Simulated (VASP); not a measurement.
# MgPt (P-6m2) in VASP: notebook

The runs below take MgPt through single point, with PBE.

Everything below comes from runs of VASP 6.6.1. Logs are shortened: lines on timing, memory, paths and dates and some standing lists are left out, and cuts for length are marked.

## Step 1: The cell of the first run

The structure is hexagonal, space group P-6m2 (No. 187). Conventional cell: a = 3.268 Å, b = 3.268 Å, c = 3.260 Å, α = 90.00°, β = 90.00°, γ = 120.00°. Within 3.3 Å of Mg (site symmetry -6m2) lie 6 Pt at 2.49 Å and 8 Mg at 3.26 to 3.27 Å. Pt (site symmetry -6m2) has 6 Mg at 2.49 Å and 8 Pt at 3.26 to 3.27 Å within 3.3 Å.

## Step 2: Single point, PBE (15.08 Å³/atom)

The input, INCAR:

```
SYSTEM = MgPt
ALGO = Normal
EDIFF = 1E-6
ENCUT = 600
GGA = PE
GGA_COMPAT = .False.
ISIF = 2
ISMEAR = -1
LASPH = .True.
LCHARG = .False.
LREAL = .False.
LWAVE = .False.
NBANDS = 13
NELM = 120
PREC = Accurate
SIGMA = 0.05
```

The input, KPOINTS:

```
k-points
0
Gamma
  10 10 8
  0 0 0
```

The input, POSCAR:

```
MgPt
1.0
    3.2681665295      0.0000000000      0.0000000000
   -1.6340832648      2.8303152352      0.0000000000
    0.0000000000      0.0000000000      3.2600054669
Mg Pt
1 1
Direct
    0.6666666700      0.3333333300      0.0000000000
    0.0000000000      0.0000000000      0.5000000000
```

Potentials or basis: VASP PAW PBE potentials, release 64 (Mg, Pt).

Run with:

```bash
> cat potpaw_PBE.64/Mg/POTCAR potpaw_PBE.64/Pt/POTCAR > POTCAR
> mpirun -np 1 vasp_std > vasp.out
```

OUTCAR:

```text
SYSTEM = MgPt
   EDIFF = 1E-6
   ENCUT = 600
   GGA = PE
   ISIF = 2
   ISMEAR = -1
   LASPH = .True.
   LREAL = .False.
   NELM = 120
   PREC = Accurate

 ion  position               nearest neighbor table
   1  0.667  0.333  0.000-   2 2.49   2 2.49   2 2.49   2 2.49   2 2.49   2 2.49
   2  0.000  0.000  0.500-   1 2.49   1 2.49   1 2.49   1 2.49   1 2.49   1 2.49

  LATTYP: Found a hexagonal cell.
 ALAT       =     3.2681665295
 C/A-ratio  =     0.9975028621

  Lattice vectors:

 A1 = (   3.2681665295,   0.0000000000,   0.0000000000)
 A2 = (  -1.6340832648,   2.8303152352,   0.0000000000)
 A3 = (   0.0000000000,   0.0000000000,   3.2600054669)

Analysis of symmetry for initial positions (statically):
=====================================================================
 Subroutine PRICEL returns:
 Original cell was already a primitive cell.

 Routine SETGRP: Setting up the symmetry group for a
 hexagonal supercell.

 Subroutine GETGRP returns: Found 12 space group operations
 (whereof 12 operations were pure point group operations)
 out of a pool of 24 trial point group operations.

The static configuration has the point symmetry D_3h.

Analysis of symmetry for dynamics (positions and initial velocities):
=====================================================================
 Subroutine PRICEL returns:
 Original cell was already a primitive cell.

 Routine SETGRP: Setting up the symmetry group for a
 hexagonal supercell.

 Subroutine GETGRP returns: Found 12 space group operations
 (whereof 12 operations were pure point group operations)
 out of a pool of 24 trial point group operations.

The dynamic configuration has the point symmetry D_3h.

 Subroutine INISYM returns: Found 12 space group operations
 (whereof 12 operations are pure point group operations),
 and found     1 'primitive' translations

----------------------------------------------------------------------------------------

                                     Primitive cell

  volume of cell :      30.1549

  direct lattice vectors                    reciprocal lattice vectors
     3.268166530  0.000000000  0.000000000     0.305981960  0.176658767  0.000000000
    -1.634083265  2.830315235  0.000000000     0.000000000  0.353317534  0.000000000
     0.000000000  0.000000000  3.260005467     0.000000000  0.000000000  0.306747952

  length of vectors
     3.268166530  3.268166527  3.260005467     0.353317534  0.353317534  0.306747952

  position of ions in fractional coordinates (direct lattice)
     0.666666670  0.333333330  0.000000000
     0.000000000  0.000000000  0.500000000

  ion indices of the primitive-cell ions
   primitive index   ion index
                 1           1
                 2           2

----------------------------------------------------------------------------------------

 KPOINTS: k-points

Automatic generation of k-mesh.
 Grid dimensions read from file:
 generate k-points for:   10   10    8

 Generating k-lattice:

  Cartesian coordinates                     Fractional coordinates (reciprocal lattice)
     0.030598196  0.017665877  0.000000000     0.100000000 -0.000000000  0.000000000
     0.000000000  0.035331753  0.000000000     0.000000000  0.100000000  0.000000000
     0.000000000  0.000000000  0.038343494     0.000000000  0.000000000  0.125000000

  Length of vectors
     0.035331753  0.035331753  0.038343494

  Shift w.r.t. Gamma in fractional coordinates (k-lattice)
     0.000000000  0.000000000  0.000000000

 Subroutine IBZKPT returns following result:
 ===========================================

 Found     70 irreducible k-points:

 Following reciprocal coordinates:
            Coordinates               Weight
  0.000000  0.000000  0.000000      1.000000
  0.100000  0.000000  0.000000      6.000000
  0.200000  0.000000  0.000000      6.000000
  0.300000  0.000000  0.000000      6.000000
  0.400000  0.000000  0.000000      6.000000
  0.500000  0.000000  0.000000      3.000000
[... 16 lines left out ...]
  0.300000  0.100000  0.125000     24.000000
  0.400000  0.100000  0.125000     24.000000
 [... further k-points ...]
   k-points           NKPTS =     70   k-points in BZ     NKDIM =     70   number of bands    NBANDS=     13
   number of dos      NEDOS =    301   number of ions     NIONS =      2
   total plane-waves  NPLWV =  21952
   dimension x,y,z NGX =    28 NGY =   28 NGZ =   28
   dimension x,y,z NGXF=    56 NGYF=   56 NGZF=   56
   ions per type =               1   1
   NGX,Y,Z   is equivalent  to a cutoff of  14.24, 14.24, 14.28 a.u.
   NGXF,Y,Z  is equivalent  to a cutoff of  28.49, 28.49, 28.56 a.u.
 SYSTEM =  MgPt
   PREC   = accura    normal or accurate (medium, high low for compatibility)
   ISTART =      0    job   : 0-new  1-cont  2-samecut
   ICHARG =      2    charge: 1-file 2-atom 10-const
   ISPIN  =      1    spin polarized calculation?
   LNONCOLLINEAR =      F non collinear calculations
   LSORBIT =      F    spin-orbit coupling
   LASPH  =      T    aspherical Exc in radial PAW
   ENCUT  =  600.0 eV  44.10 Ry    6.64 a.u.   6.53  6.53  6.51*2*pi/ulx,y,z
   NELM   =    120;   NELMIN=  2; NELMDL= -5     # of ELM steps
   EDIFF  = 0.1E-05   stopping-criterion for ELM
   LREAL  =      F    real-space projection
   EDIFFG = 0.1E-04   stopping-criterion for IOM
   NSW    =      0    number of steps for IOM
   IBRION =     -1    ionic relax: 0-MD 1-quasi-New 2-CG
   NFREE  =      0    steps in history (QN), initial steepest desc. (CG)
   ISIF   =      2    stress and relaxation
   ISYM   =      2    0-nonsym 1-usesym 2-fastsym
   POTIM  = 0.5000    time-step for ionic-motion
   TEBEG  =    0.0;   TEEND  =   0.0 temperature during run
   PSTRESS=    0.0 pullay stress
   NELECT =      12.0000    total number of electrons
   NUPDOWN=      -1.0000    fix difference up-down
   EMIN   =  10.00;   EMAX   =-10.00  energy-range for DOS
   EFERMI =   0.00;   METHOD = LEGACY
   ISMEAR =    -1;   SIGMA  =   0.05  broadening in eV -4-tet -1-fermi 0-gaus
   EFERMI_NEDOS =   21; number of points for ismear=-14 and -15
   IALGO  =     38    algorithm
   IMIX   =      4    mixing-type and parameters
     AMIX     =   0.40;   BMIX     =  1.00
     AMIX_MAG =   1.60;   BMIX_MAG =  1.00
  volume/ion in A,a.u.               =      15.08       101.75
  Fermi-wavevector in a.u.,A,eV,Ry     =   1.204156  2.275525 19.728339  1.449992
  Thomas-Fermi vector in A             =   2.339889
   LORBIT       =      0    0 simple, 1 ext, 2 COOP (PROOUT), +10 PAW based schemes
   GGA     = PE    functional components
   LHFCALC =     F    Hartree Fock is set to
   AEXX    =    0.0000 exact exchange contribution
   IVDW    =     0    specifies the selected vdW correction
   LEPSILON=     F    determine dielectric tensor
   LRPA    =     F    only Hartree local field effects (RPA)
 non-spin polarized calculation
  energy-cutoff  :      600.00
  volume of cell :       30.15
 maximum number of plane-waves:      1057
 NGX is ok and might be reduce to    28
   NGX = 13   NGY = 13   NGZ = 13

 number of electron      11.9999999 magnetization

 Free energy of the ion-electron system (eV)
  ---------------------------------------------------
  ext. energy  EPLUGINS =         0.00000000
  ---------------------------------------------------
  free energy    TOTEN  =        -8.06222152 eV

  energy without entropy =       -8.05719396  energy(sigma->0) =       -8.05970774

 E-fermi :   7.5656     XC(G=0): -11.5799

 val. band max:        7.5343143609   @ k =   0.4000   0.2000   0.2500
 cond. band min:       7.5696395438   @ k =   0.4000   0.2000   0.0000
 fundamental gap:      0.0353251829
 Fermi energy:         7.5655638817

 k-point     1 :       0.0000    0.0000    0.0000
  band No.  band energies     occupation
      1      -1.2922      2.00000
      2       2.8154      2.00000
      3       4.3318      2.00000
      4       4.3318      2.00000
      5       5.4984      2.00000
      6       5.4984      2.00000
      7      13.4385      0.00000
      8      16.6822      0.00000
      9      17.1710      0.00000
     10      17.1710      0.00000
     11      21.2278      0.00000
     12      21.9417      0.00000
     13      21.9417      0.00000

 k-point     2 :       0.1000    0.0000    0.0000
  band No.  band energies     occupation
      1      -1.0760      2.00000
      2       2.8856      2.00000
      3       4.2203      2.00000
      4       4.4739      2.00000
      5       5.3569      2.00000
      6       5.4673      2.00000
      7      13.7830      0.00000
      8      15.5985      0.00000
      9      16.6962      0.00000
     10      17.1899      0.00000
     11      21.1425      0.00000
     12      22.5237      0.00000
     13      22.7417      0.00000

 k-point     3 :       0.2000    0.0000    0.0000
  band No.  band energies     occupation
      1      -0.4598      2.00000
      2       3.0486      2.00000
      3       3.9979      2.00000
      4       4.8735      2.00000
      5       5.0215      2.00000
      6       5.3869      2.00000
      7      13.3586      0.00000
      8      14.7010      0.00000
      9      15.6734      0.00000
     10      17.2792      0.00000
     11      21.1420      0.00000
     12      23.6533      0.00000
     13      23.8039      0.00000
[... 305 lines left out ...]
 k-point    23 :       0.3000    0.1000    0.1250
  band No.  band energies     occupation
      1       1.2856      2.00000
      2       3.2365      2.00000
      3       3.8990      2.00000
      4       4.5360      2.00000
      5       5.0179      2.00000
      6       5.9957      2.00000
      7      10.0848      0.00000
      8      13.5325      0.00000
      9      14.9445      0.00000
     10      18.4922      0.00000
     11      21.0915      0.00000
     12      22.6119      0.00000
     13      24.1019      0.00000

 k-point    24 :       0.4000    0.1000    0.1250
  band No.  band energies     occupation
      1       1.9300      2.00000
      2       3.1997      2.00000
      3       3.7236      2.00000
      4       4.9390      2.00000
      5       5.0674      2.00000
      6       6.6477      2.00000
      7       8.1489      0.00002
      8      12.9325      0.00000
      9      15.9648      0.00000
     10      17.5396      0.00000
     11      20.8429      0.00000
     12      23.0563      0.00000
     13      23.7544      0.00000

 [... further k-points ...]

------------------------ aborting loop because EDIFF is reached ----------------------------------------

  FORCE on cell =-STRESS in cart. coord.  units (eV):
  Direction    XX          YY          ZZ          XY          YZ          ZX
  --------------------------------------------------------------------------------------
  -------------------------------------------------------------------------------------
  Total        4.0987041      4.0987041      6.0728533     -0.0000000      0.0000000      0.0000000
  in kB      217.7708917    217.7708913    322.6606917     -0.0000000      0.0000000      0.0000000
  external PRESSURE =     252.7341582 kB  Pullay stress =       0.0000000 kB

 VOLUME and BASIS-vectors are now :
 -----------------------------------------------------------------------------
  energy-cutoff  :      600.00
  volume of cell :       30.15
      direct lattice vectors                 reciprocal lattice vectors
     3.268166530  0.000000000  0.000000000     0.305981960  0.176658767  0.000000000
    -1.634083265  2.830315235  0.000000000     0.000000000  0.353317534  0.000000000
     0.000000000  0.000000000  3.260005467     0.000000000  0.000000000  0.306747952

 POSITION                                       TOTAL-FORCE (eV/Angst)
 -----------------------------------------------------------------------------------
      1.63408      0.94344      0.00000        -0.000000      0.000000      0.000000
      0.00000      0.00000      1.63000         0.000000      0.000000      0.000000
 -----------------------------------------------------------------------------------
    total drift:                                0.000001     -0.000000      0.000000

  FREE ENERGIE OF THE ION-ELECTRON SYSTEM (eV)
  ---------------------------------------------------
  free  energy   TOTEN  =        -8.0622215162 eV

  energy  without entropy=       -8.0571939558  energy(sigma->0) =       -8.05970774
```

Wall time 23 s (1 thread of Intel Xeon 8481C, shared host); peak memory 0.19 GiB.

What came out:

```yaml
Free_energy: -8.0622 eV
Pressure: 25.3 GPa
Band_gap_on_the_k_mesh: zero (bands 6 and 7 overlap by 1.85 eV)
```

Caveat: the stress differs along the axes, from 22 to 32 GPa; spin-orbit coupling is left out, which moves the levels of the heavy elements.

## Step 3: Single point, PBE (14.22 Å³/atom)

This run uses another cell than the first one, of 14.22 Å³/atom.

The input, INCAR:

```
SYSTEM = MgPt
PREC = Accurate
ENCUT = 600
EDIFF = 1E-6
ISMEAR = -1
SIGMA = 0.05
LREAL = .FALSE.
LASPH = .TRUE.
NELM = 120
ALGO = Normal
ISIF = 2
LWAVE = .FALSE.
LCHARG = .TRUE.
GGA = PE
LELF = .TRUE.
LVHAR = .TRUE.
NBANDS = 13
GGA_COMPAT = .FALSE.
```

The input, KPOINTS:

```
Automatic mesh
0
G
  10 10 8
  0 0 0
```

The input, POSCAR:

```
MgPt
1.0
    3.2053015200      0.0000000000      0.0000000000
   -1.6026507600      2.7758725400      0.0000000000
    0.0000000000      0.0000000000      3.1972974400
Mg Pt
1 1
Direct
    0.6666666700      0.3333333300      0.0000000000
    0.0000000000      0.0000000000      0.5000000000
```

Potentials or basis: VASP PAW PBE potentials, release 64 (Mg, Pt).

Run with:

```bash
> cat potpaw_PBE.64/Mg/POTCAR potpaw_PBE.64/Pt/POTCAR > POTCAR
> mpirun -np 1 vasp_std > vasp.out
```

OUTCAR:

```text
SYSTEM = MgPt
   PREC = Accurate
   ENCUT = 600
   EDIFF = 1E-6
   ISMEAR = -1
   LREAL = .FALSE.
   LASPH = .TRUE.
   NELM = 120
   ISIF = 2
   GGA = PE

 ion  position               nearest neighbor table
   1  0.667  0.333  0.000-   2 2.45   2 2.45   2 2.45   2 2.45   2 2.45   2 2.45
   2  0.000  0.000  0.500-   1 2.45   1 2.45   1 2.45   1 2.45   1 2.45   1 2.45

  LATTYP: Found a hexagonal cell.
 ALAT       =     3.2053015200
 C/A-ratio  =     0.9975028621

  Lattice vectors:

 A1 = (   3.2053015200,   0.0000000000,   0.0000000000)
 A2 = (  -1.6026507600,   2.7758725400,   0.0000000000)
 A3 = (   0.0000000000,   0.0000000000,   3.1972974400)

Analysis of symmetry for initial positions (statically):
=====================================================================
 Subroutine PRICEL returns:
 Original cell was already a primitive cell.

 Routine SETGRP: Setting up the symmetry group for a
 hexagonal supercell.

 Subroutine GETGRP returns: Found 12 space group operations
 (whereof 12 operations were pure point group operations)
 out of a pool of 24 trial point group operations.

The static configuration has the point symmetry D_3h.

[... 173 lines left out ...]
      5       6.1139      2.00000
      6       6.1139      2.00000
      7      14.3834      0.00000
      8      17.5153      0.00000
      9      18.1674      0.00000
     10      18.1674      0.00000
     11      22.5273      0.00000
     12      23.3274      0.00000
     13      23.3274      0.00000
[... 354 lines left out ...]
  band No.  band energies     occupation
      1       2.3389      2.00000
      2       3.5964      2.00000
      3       4.1911      2.00000
      4       5.5006      2.00000
      5       5.6220      2.00000
      6       7.3542      2.00000
      7       8.9833      0.00001
      8      13.8767      0.00000
      9      16.9929      0.00000
     10      18.5384      0.00000
     11      22.1615      0.00000
     12      24.2649      0.00000
     13      25.0752      0.00000

 [... further k-points ...]

------------------------ aborting loop because EDIFF is reached ----------------------------------------

  FORCE on cell =-STRESS in cart. coord.  units (eV):
  Direction    XX          YY          ZZ          XY          YZ          ZX
  --------------------------------------------------------------------------------------
  -------------------------------------------------------------------------------------
  Total        5.8827739      5.8827739      8.5251891      0.0000000      0.0000000      0.0000000
  in kB      331.3151463    331.3151456    480.1347661      0.0000000      0.0000000      0.0000000
  external PRESSURE =     380.9216860 kB  Pullay stress =       0.0000000 kB

 VOLUME and BASIS-vectors are now :
 -----------------------------------------------------------------------------
  energy-cutoff  :      600.00
  volume of cell :       28.45
      direct lattice vectors                 reciprocal lattice vectors
     3.205301520  0.000000000  0.000000000     0.311983130  0.180123544  0.000000000
    -1.602650760  2.775872540  0.000000000     0.000000000  0.360247088  0.000000000
     0.000000000  0.000000000  3.197297440     0.000000000  0.000000000  0.312764145

 POSITION                                       TOTAL-FORCE (eV/Angst)
 -----------------------------------------------------------------------------------
      1.60265      0.92529      0.00000        -0.000000      0.000000      0.000000
      0.00000      0.00000      1.59865         0.000000      0.000000      0.000000
 -----------------------------------------------------------------------------------
    total drift:                                0.000001     -0.000000      0.000000

  FREE ENERGIE OF THE ION-ELECTRON SYSTEM (eV)
  ---------------------------------------------------
  free  energy   TOTEN  =        -7.7277797441 eV

  energy  without entropy=       -7.7227721567  energy(sigma->0) =       -7.72527595
```

stdout:

```text
POSCAR found type information on POSCAR MgPt
 POSCAR found :  2 types and       2 ions
 scaLAPACK will be used
 LDA part: xc-table for (Slater+PW92), standard interpolation
 POSCAR, INCAR and KPOINTS ok, starting setup
 FFT: planning ... GRIDC
 FFT: planning ... GRID_SOFT
 FFT: planning ... GRID
 WAVECAR not read
 entering main loop
```

It took 24 s on 1 thread of Intel Xeon 8481C, shared host; peak memory 0.18 GiB.

What came out:

```
Free energy            : -7.7278 eV
Pressure               : 38.1 GPa
Band gap on the k mesh : zero (bands 6 and 7 overlap by 1.84 eV)
```

Levels at points of the mesh, in eV from the Fermi level:
```csv
k point,band 4,band 5,band 6,band 7,band 8,band 9
"(0.00, 0.00, 0.00)",-3.53,-2.23,-2.23,6.04,9.17,9.82
"(0.50, 0.00, 0.00)",-2.85,-2.58,-1.45,0.25,5.90,9.55
"(0.00, 0.00, 0.50)",-3.40,-3.19,-3.19,-0.91,12.56,12.56
"(0.50, 0.00, 0.50)",-1.39,-1.28,0.00,0.27,2.01,6.80
```

Caveat: the stress differs along the axes, from 33 to 48 GPa; spin-orbit coupling is left out, which moves the levels of the heavy elements.

The gap in the log of VASP goes by the Fermi energy; the results here count the filled bands.